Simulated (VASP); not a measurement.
# SiC (Moissanite): exact exchange and RPA correlation, part 2 of 7

Aim: total energies of SiC (Moissanite) from exact exchange and RPA correlation, beside cheaper functionals. The scan starts from a database cell, scaled to the smallest volume of the series. The cell is of the wurtzite type, one of the forms listed for this formula. The start is a cell from a database of measured crystal structures.

VASP 6.6.1, plane waves and PAW; the level of theory is named at each step.

So far. Step 3 (Exact exchange, volume ratio 0.92): The Hartree-Fock energy on these orbitals is -12.4486 eV an atom. Step 4 (Empty bands, volume ratio 0.92): WAVECAR now holds 868 bands for 16 electrons. Its independent-particle dielectric tensor has xx, yy, zz = 7.4, 7.4, 8.1 on this mesh, which isn't tested for convergence in mesh or bands and lacks local fields.

### 5. RPA correlation, volume ratio 0.92

This step: RPA correlation on LDA orbitals; plane waves and PAW (Si_GW, C_GW) (VASP 6.6.1).

The RPA correlation energy follows from the response function on imaginary frequencies; VASP computes it for a row of response cutoffs and extrapolates.

The input, INCAR:

```
SYSTEM = SiC
PREC = Accurate
ENCUT = 460
ISMEAR = 0
SIGMA = 0.05
LREAL = .FALSE.
GGA = CA
NBANDS = 868
ALGO = ACFDT
ENCUTGW = 200
NOMEGA = 12
PRECFOCK = Fast
LWAVE = .FALSE.
LCHARG = .FALSE.
```

The input, POSCAR:

```
SiC
1.0
    2.9916832294      0.0000000000      0.0000000000
   -1.4958416147      2.5908736767      0.0000000000
    0.0000000000      0.0000000000      4.9096283948
Si C
2 2
Direct
    0.6666666667      0.3333333333      0.5000000000
    0.3333333333      0.6666666667      0.0000000000
    0.6666666667      0.3333333333      0.8850000000
    0.3333333333      0.6666666667      0.3850000000
```

The input, KPOINTS:

```
Automatic mesh
0
Gamma
6 6 3
0 0 0
```

The projector-augmented-wave data sets are Si_GW and C_GW (LDA family, release 64).

On the command line:

```console
$ mpirun -np 4 vasp_std
```

The program printed:

```text
[banner, memory and clock lines left out]
running    4 mpi-ranks, on    1 nodes
 distrk:  each k-point on    4 cores,    1 groups
 distr:  one band on    1 cores,    4 groups

 POSCAR found type information on POSCAR SiC
 POSCAR found :  2 types and       4 ions
 LDA part: xc-table for (Slater(with rela. corr.)+CA(PZ))
 , standard interpolation
 found WAVECAR, reading the header
 POSCAR, INCAR and KPOINTS ok, starting setup
 FFT: planning ... GRIDC
 FFT: planning ... GRID_SOFT
 FFT: planning ... GRID
 reading WAVECAR
 the WAVECAR file was read successfully
 initial charge from wavefunction
 available memory per node:    135.17 GB, setting MAXMEM to    138411

 The Fermi energy was updated, please check that it is located mid-gap
 values below the HOMO (VB) or above the LUMO (CB) will cause erroneous energies
 E-fermi :  10.0188

 the WAVEDER file was read successfully
 set NWRITE>2 for more details about minimax calculation
 number of imaginary grid points requested:      12
 number of distinct grids requested:  1
 quadrature errors minimized for energies in [ 0.204E+01, 0.462E+03 ]
 bosonic grid (T=0, re) determined with error: 0.2902E-07
 bosonic grid (re): 0.2902E-07
       0.4751       1.5408       2.9913       5.2230       8.8939
      15.1640      26.1569      45.8869      82.2524     152.0139
     298.4259     715.0457
energies w=
    0.000    0.475    0.000    1.541    0.000    2.991    0.000    5.223
    0.000    8.894    0.000   15.164    0.000   26.157    0.000   45.887
    0.000   82.252    0.000  152.014    0.000  298.426    0.000  715.046
 responsefunction array rank=     256
 LDA part: xc-table for (Slater(with rela. corr.)+CA(PZ))
 , standard interpolation

 min. memory requirement per mpi rank    419.1 MB, per node   1676.4 MB

 allocating   3 responsefunctions rank=   256
 shmem allocating  12 responsefunctions rank=   256
 response function shared by NCSHMEM nodes    1
 Doing            3  frequencies on each core in blocks of           12
NQ=   1    0.0000    0.0000    0.0000,
|.........|.........|.........|.........
 performed       8900000 updates of chi_q(r,r)
 total number of BLAS operations       4273.95 Gflops
NQ=   2    0.1667   -0.0000    0.0000,
|.........|.........|.........|.........
 performed      17800000 updates of chi_q(r,r)
 total number of BLAS operations       8940.30 Gflops
NQ=   3    0.3333    0.0000    0.0000,
|.........|.........|.........|.........
 performed      26700000 updates of chi_q(r,r)
 total number of BLAS operations      13249.21 Gflops
NQ=   4    0.5000    0.0000    0.0000,
|.........|.........|.........|.........
 performed      35600000 updates of chi_q(r,r)
 total number of BLAS operations      17419.13 Gflops
NQ=   5    0.1667    0.1667    0.0000,
|.........|.........|.........|.........
 performed      44500000 updates of chi_q(r,r)
 total number of BLAS operations      21904.98 Gflops
NQ=   6    0.3333    0.1667    0.0000,
|.........|.........|.........|.........
 performed      53400000 updates of chi_q(r,r)
 total number of BLAS operations      25972.15 Gflops
NQ=   7    0.3333    0.3333    0.0000,
|.........|.........|.........|.........
 performed      62300000 updates of chi_q(r,r)
 total number of BLAS operations      30281.06 Gflops
NQ=   8    0.0000    0.0000    0.3333,
|.........|.........|.........|.........
 performed      71200000 updates of chi_q(r,r)
 total number of BLAS operations      34348.24 Gflops
NQ=   9    0.1667   -0.0000    0.3333,
|.........|.........|.........|.........
 performed      80100000 updates of chi_q(r,r)
 total number of BLAS operations      38834.09 Gflops
NQ=  10    0.3333    0.0000    0.3333,
|.........|.........|.........|.........
 performed      89000000 updates of chi_q(r,r)
 total number of BLAS operations      43213.35 Gflops
NQ=  11    0.5000    0.0000    0.3333,
|.........|.........|.........|.........
 performed      97900000 updates of chi_q(r,r)
 total number of BLAS operations      47314.63 Gflops
NQ=  12    0.1667    0.1667    0.3333,
|.........|.........|.........|.........
 performed     106800000 updates of chi_q(r,r)
 total number of BLAS operations      51588.58 Gflops
NQ=  13    0.3333    0.1667    0.3333,
|.........|.........|.........|.........
 performed     115700000 updates of chi_q(r,r)
 total number of BLAS operations      55689.86 Gflops
NQ=  14    0.3333    0.3333    0.3333,
|.........|.........|.........|.........
 performed     124600000 updates of chi_q(r,r)
 total number of BLAS operations      59689.25 Gflops
 entering main loop
```

Run time: 9.5 min. Hardware: 4 MPI ranks of Intel Xeon Platinum 8259CL at 2.50GHz (Skylake/Cascade Lake), shared host; peak memory 2.1 GiB.

Parts of OUTCAR (step 5):

```text
   k-points           NKPTS =     14   k-points in BZ     NKDIM =    108   number of bands    NBANDS=    868

   NELECT =      16.0000    total number of electrons

 E-fermi :  10.0188

 Hartree contr. to MP2           -2.001831      0.000000

 Hartree contr. to MP2           -4.392150      0.000000

 Hartree contr. to MP2           -8.095057      0.000000

 Hartree contr. to MP2           -1.326708      0.000000

      cutoff energy     smooth cutoff   RPA   correlation   Hartree contr. to MP2

      cutoff energy     smooth cutoff   RPA   correlation   Hartree contr. to MP2
---------------------------------------------------------------------------------
            200.000           160.000      -24.5120881457      -38.8074762410
            190.476           152.381      -24.3793173579      -38.6628462947
            181.406           145.125      -24.2365390530      -38.5061216159
            172.768           138.214      -24.0844849085      -38.3378409781
            164.541           131.632      -23.9212497929      -38.1555536190
            156.705           125.364      -23.7473088354      -37.9596182828
            149.243           119.394      -23.5632079164      -37.7503709863
            142.136           113.709      -23.3665153865      -37.5248915536
  linear regression

  converged value                          -26.2213758842      -40.7265047493

[... 8 parts as in an earlier step ...]

[... 1 further part left out ...]
```

Numbers from this step:

- RPA correlation energy: -26.22 eV

Extrapolated by the program to an infinite response cutoff, the correlation energy is -6.5553 eV an atom. With exact exchange the total is -19.0040 eV an atom.

### 6. Comparison: r2SCAN, volume ratio 0.92

This step: r2SCAN; plane waves and PAW (Si_GW, C_GW) (VASP 6.6.1).

For comparison the same cell is computed with r2SCAN.

The input, INCAR:

```
SYSTEM = SiC
PREC = Accurate
ENCUT = 460
EDIFF = 1E-06
NELM = 100
ISMEAR = 0
SIGMA = 0.05
LREAL = .FALSE.
ALGO = Normal
METAGGA = R2SCAN
LASPH = .TRUE.
NBANDS = 14
LWAVE = .FALSE.
LCHARG = .FALSE.
KPAR = 4
```

POSCAR is that of step 5.

KPOINTS is that of step 5.

On the command line:

```console
$ mpirun -np 4 vasp_std
```

The program printed:

```text
[banner, memory and clock lines left out]
running    4 mpi-ranks, on    1 nodes
 distrk:  each k-point on    1 cores,    4 groups
 distr:  one band on    1 cores,    1 groups

 POSCAR found type information on POSCAR SiC
 POSCAR found :  2 types and       4 ions
|                                                                             |
|               ----> ADVICE to this user running VASP <----                  |
|                                                                             |
|     You enforced a specific xc type in the INCAR file but a different       |
|     [... a line on the potential file left out ...]
|     I HOPE YOU KNOW WHAT YOU ARE DOING!                                     |
|                                                                             |

 LDA part: xc-table for (None), standard interpolation
 POSCAR, INCAR and KPOINTS ok, starting setup
 FFT: planning ... GRIDC
 FFT: planning ... GRID_SOFT
 FFT: planning ... GRID
 WAVECAR not read
 entering main loop
       N       E                     dE             d eps       ncg     rms          rms(c)
DAV:   1    -0.606661977543E+02   -0.60666E+02   -0.74850E+03   492   0.101E+03
DAV:   2    -0.122812102667E+03   -0.62146E+02   -0.55022E+02   578   0.234E+02
DAV:   3    -0.126020921749E+03   -0.32088E+01   -0.31746E+01   554   0.452E+01
DAV:   4    -0.126143449416E+03   -0.12253E+00   -0.12239E+00   604   0.110E+01
DAV:   5    -0.126146811554E+03   -0.33621E-02   -0.33611E-02   560   0.152E+00    0.106E+01
DAV:   6    -0.118410188146E+03    0.77366E+01   -0.83022E+00   530   0.249E+01    0.367E+00
DAV:   7    -0.118448120816E+03   -0.37933E-01   -0.18491E+00   654   0.103E+01    0.177E+00
DAV:   8    -0.118463997237E+03   -0.15876E-01   -0.55214E-02   504   0.280E+00    0.211E-01
DAV:   9    -0.118463052675E+03    0.94456E-03   -0.44380E-03   556   0.663E-01    0.719E-02
DAV:  10    -0.118463212418E+03   -0.15974E-03   -0.18809E-03   628   0.341E-01    0.562E-02
DAV:  11    -0.118463143700E+03    0.68717E-04   -0.23311E-04   558   0.141E-01    0.117E-02
DAV:  12    -0.118463145382E+03   -0.16820E-05   -0.16270E-05   590   0.371E-02    0.368E-03
DAV:  13    -0.118463146198E+03   -0.81599E-06   -0.17812E-06   428   0.130E-02
   1 F= -.11846315E+03 E0= -.11846315E+03  d E =-.912775E-15
```

The job ended after 11 s (4 MPI ranks; peak memory 0.59 GiB; 44 s of CPU time).

OUTCAR, selected parts (step 6):

```text
   NELECT =      16.0000    total number of electrons

 E-fermi :   9.3675

 k-point     1 :       0.0000    0.0000    0.0000
  band No.  band energies     occupation
    ...
      4       7.4199      2.00000
      5       7.4199      2.00000
      6       8.8141      2.00000
      7       8.8141      2.00000
      8       9.1107      2.00000
      9      15.0505      0.00000
     10      16.5551      0.00000
     11      16.6376      0.00000
     12      16.6376      0.00000
     13      18.0443      0.00000
    ...

  Total        5.5619960      5.5619960      3.6778960      0.0000000      0.0000000      0.0000000
  in kB      234.1697479    234.1697479    154.8458473      0.0000000      0.0000000      0.0000000
  external PRESSURE =     207.7284477 kB  Pullay stress =       0.0000000 kB

 POSITION                                       TOTAL-FORCE (eV/Angst)
 -----------------------------------------------------------------------------------
      1.49584      0.86362      2.45481         0.000000      0.000000      0.905772
     -0.00000      1.72725      0.00000         0.000000     -0.000000      0.905772
      1.49584      0.86362      4.34502        -0.000000      0.000000     -0.905772
     -0.00000      1.72725      1.89021        -0.000000     -0.000000     -0.905772
 -----------------------------------------------------------------------------------
    total drift:                               -0.000000      0.000000      0.000245

  FREE ENERGIE OF THE ION-ELECTRON SYSTEM (eV)
  ---------------------------------------------------
  free  energy   TOTEN  =      -118.4631461982 eV

  energy  without entropy=     -118.4631461982  energy(sigma->0) =     -118.46314620

[... 9 parts as in an earlier step ...]

[... 7 further parts left out ...]
```

The PAW data sets were made with LDA, a small mismatch for this functional.

This step gave:

```yaml
free_energy_toten: -118.4631 eV
fermi_energy: 9.367 eV
pressure: 20.77 GPa
gap_on_the_k_mesh: 2.566 eV
least_direct_gap_on_the_k_mesh: 4.784 eV
```

Its energy is -29.6158 eV an atom, on a zero of its own.

### 7. Orbitals for comparison: HSE06, volume ratio 0.92

This step: LDA; plane waves and PAW (Si_GW, C_GW) (VASP 6.6.1).

A hybrid converges faster from good orbitals, so a cheap LDA run writes WAVECAR first.

The input, INCAR:

```
SYSTEM = SiC
PREC = Accurate
ENCUT = 460
EDIFF = 1E-05
NELM = 100
ISMEAR = 0
SIGMA = 0.05
LREAL = .FALSE.
ALGO = Normal
GGA = CA
NBANDS = 14
LORBIT = 11
LWAVE = .TRUE.
LCHARG = .FALSE.
KPAR = 4
```

POSCAR is that of step 6.

KPOINTS is that of step 6.

On the command line:

```console
$ mpirun -np 4 vasp_std
```

The program printed:

```text
[... set-up lines as in an earlier step ...]
 entering main loop
       N       E                     dE             d eps       ncg     rms          rms(c)
[... 11 cycles as in an earlier step ...]
DAV:  12    -0.330961361220E+02    0.13555E-05   -0.75029E-06   420   0.313E-02
   1 F= -.33096136E+02 E0= -.33096136E+02  d E =-.627135E-12
 writing wavefunctions
```

Elapsed: 2.6 s, on 4 MPI ranks; peak memory 0.51 GiB.

From OUTCAR (step 7):

```text
   NELECT =      16.0000    total number of electrons

 E-fermi :   9.2219

 k-point     1 :       0.0000    0.0000    0.0000
  band No.  band energies     occupation
    ...
      4       7.4061      2.00000
      5       7.4061      2.00000
      6       8.7299      2.00000
      7       8.7299      2.00000
      8       8.9992      2.00000
      9      14.3254      0.00000
     10      15.8668      0.00000
     11      15.8878      0.00000
     12      15.8878      0.00000
     13      17.2523      0.00000
    ...

  Total        4.6099040      4.6099040      2.6835081      0.0000000      0.0000000      0.0000000
  in kB      194.0850120    194.0850120    112.9803805      0.0000000      0.0000000      0.0000000
  external PRESSURE =     167.0501349 kB  Pullay stress =       0.0000000 kB

 POSITION                                       TOTAL-FORCE (eV/Angst)
 -----------------------------------------------------------------------------------
      1.49584      0.86362      2.45481         0.000000      0.000000      0.873721
     -0.00000      1.72725      0.00000         0.000000      0.000000      0.873721
      1.49584      0.86362      4.34502        -0.000000      0.000000     -0.873721
     -0.00000      1.72725      1.89021         0.000000     -0.000000     -0.873721
 -----------------------------------------------------------------------------------
    total drift:                               -0.000000      0.000000      0.001078

  FREE ENERGIE OF THE ION-ELECTRON SYSTEM (eV)
  ---------------------------------------------------
  free  energy   TOTEN  =       -33.0961361220 eV

  energy  without entropy=      -33.0961361220  energy(sigma->0) =      -33.09613612

[... 9 parts as in an earlier step ...]

[... 8 further parts left out ...]
```

Numbers from this step:

```yaml
free_energy_toten: -33.10 eV
fermi_energy: 9.222 eV
pressure: 16.71 GPa
gap_on_the_k_mesh: 2.039 eV
least_direct_gap_on_the_k_mesh: 4.148 eV
```

The run ends at a pressure of 16.71 GPa, with forces up to 0.87 eV/Å.

### 8. Comparison: HSE06, volume ratio 0.92

This step: HSE06; plane waves and PAW (Si_GW, C_GW) (VASP 6.6.1).

For comparison the same cell is computed with HSE06.

The input, INCAR:

```
SYSTEM = SiC
PREC = Accurate
ENCUT = 460
EDIFF = 1E-06
NELM = 100
ISMEAR = 0
SIGMA = 0.05
LREAL = .FALSE.
ALGO = Normal
LHFCALC = .TRUE.
AEXX = 0.25
GGA = PE
HFSCREEN = 0.2
LASPH = .TRUE.
NBANDS = 14
PRECFOCK = Fast
LWAVE = .FALSE.
LCHARG = .FALSE.
KPAR = 4
```

POSCAR is that of step 7.

KPOINTS is that of step 7.

The run starts from files that an earlier step left in the folder.

On the command line:

```console
$ mpirun -np 4 vasp_std
```

The program printed:

```text
[banner, memory and clock lines left out]
running    4 mpi-ranks, on    1 nodes
 distrk:  each k-point on    1 cores,    4 groups
 distr:  one band on    1 cores,    1 groups

 POSCAR found type information on POSCAR SiC
 POSCAR found :  2 types and       4 ions
 [... a notice as in an earlier step ...]

 LDA part: xc-table for (Slater+PW92), standard interpolation
 found WAVECAR, reading the header
 POSCAR, INCAR and KPOINTS ok, starting setup
 FFT: planning ... GRIDC
 FFT: planning ... GRID_SOFT
 FFT: planning ... GRID
 reading WAVECAR
 the WAVECAR file was read successfully
 initial charge from wavefunction
 entering main loop
       N       E                     dE             d eps       ncg     rms          rms(c)
DAV:   1    -0.346738074621E+02   -0.34674E+02   -0.99011E-01   476   0.136E+01    0.590E-01
DAV:   2    -0.346812993380E+02   -0.74919E-02   -0.42742E-02   542   0.181E+00    0.408E-01
DAV:   3    -0.346780473840E+02    0.32520E-02   -0.34356E-03   660   0.555E-01    0.242E-01
DAV:   4    -0.346772425918E+02    0.80479E-03   -0.73596E-04   630   0.204E-01    0.146E-01
DAV:   5    -0.346770020086E+02    0.24058E-03   -0.11926E-04   666   0.120E-01    0.875E-02
DAV:   6    -0.346769142479E+02    0.87761E-04   -0.26720E-05   588   0.739E-02    0.511E-02
DAV:   7    -0.346768854573E+02    0.28791E-04   -0.10300E-05   588   0.429E-02    0.296E-02
DAV:   8    -0.346768763726E+02    0.90847E-05   -0.29793E-06   508   0.233E-02    0.173E-02
DAV:   9    -0.346768735249E+02    0.28477E-05   -0.81580E-07   364   0.128E-02    0.102E-02
DAV:  10    -0.346768726866E+02    0.83832E-06   -0.56008E-07   340   0.802E-03
   1 F= -.34676873E+02 E0= -.34676873E+02  d E =-.795149E-18
```

It took 90 s on 4 MPI ranks; peak memory 0.98 GiB.

Parts of OUTCAR (step 8):

```text
   k-points           NKPTS =     14   k-points in BZ     NKDIM =    108   number of bands    NBANDS=     14

   NELECT =      16.0000    total number of electrons

  exchange ACFDT corr.  =         0.00000000  see jH, gK, PRB 81, 115126

 E-fermi :   8.9055

 k-point     1 :       0.0000    0.0000    0.0000
  band No.  band energies     occupation
    ...
      4       6.8340      2.00000
      5       6.8341      2.00000
      6       8.3002      2.00000
      7       8.3002      2.00000
      8       8.6164      2.00000
      9      15.1758      0.00000
     10      16.7816      0.00000
     11      16.8644      0.00000
     12      16.8644      0.00000
     13      18.2905      0.00000
    ...

 POSITION                                       TOTAL-FORCE (eV/Angst)
 -----------------------------------------------------------------------------------
      1.49584      0.86362      2.45481        -0.000000      0.000000      0.907247
     -0.00000      1.72725      0.00000        -0.000000     -0.000000      0.907247
      1.49584      0.86362      4.34502         0.000000      0.000000     -0.907247
     -0.00000      1.72725      1.89021        -0.000000     -0.000000     -0.907247
 -----------------------------------------------------------------------------------
    total drift:                                0.000000     -0.000000      0.001732

  FREE ENERGIE OF THE ION-ELECTRON SYSTEM (eV)
  ---------------------------------------------------
  free  energy   TOTEN  =       -34.6768726866 eV

  energy  without entropy=      -34.6768726866  energy(sigma->0) =      -34.67687269

[... 8 parts as in an earlier step ...]

[... 7 further parts left out ...]
```

This step gave:

```
free energy (TOTEN)            : -34.68 eV
Fermi energy                   : 8.905 eV
gap on the k-mesh              : 3.071 eV
least direct gap on the k-mesh : 5.404 eV
```

Its energy is -8.6692 eV an atom, on a zero of its own.

(Part 2 of 7 ends here.)

[Lines on the potential files, build, host, timing and source positions are cut from VASP's logs without a mark.]

[Logs are printed without paths, hosts, clocks, repeated set-up lines and the standing remarks that a program may print on its own settings, such as how far it seeks lower states.]

[Hosts, paths, dates, database ids (printed as entryN), source tags and the programs' standing remarks are cut or masked in the printed files.]

[Pressures printed for these runs are not shown converged in the cutoff: they can be off by several GPa and have the wrong sign.]
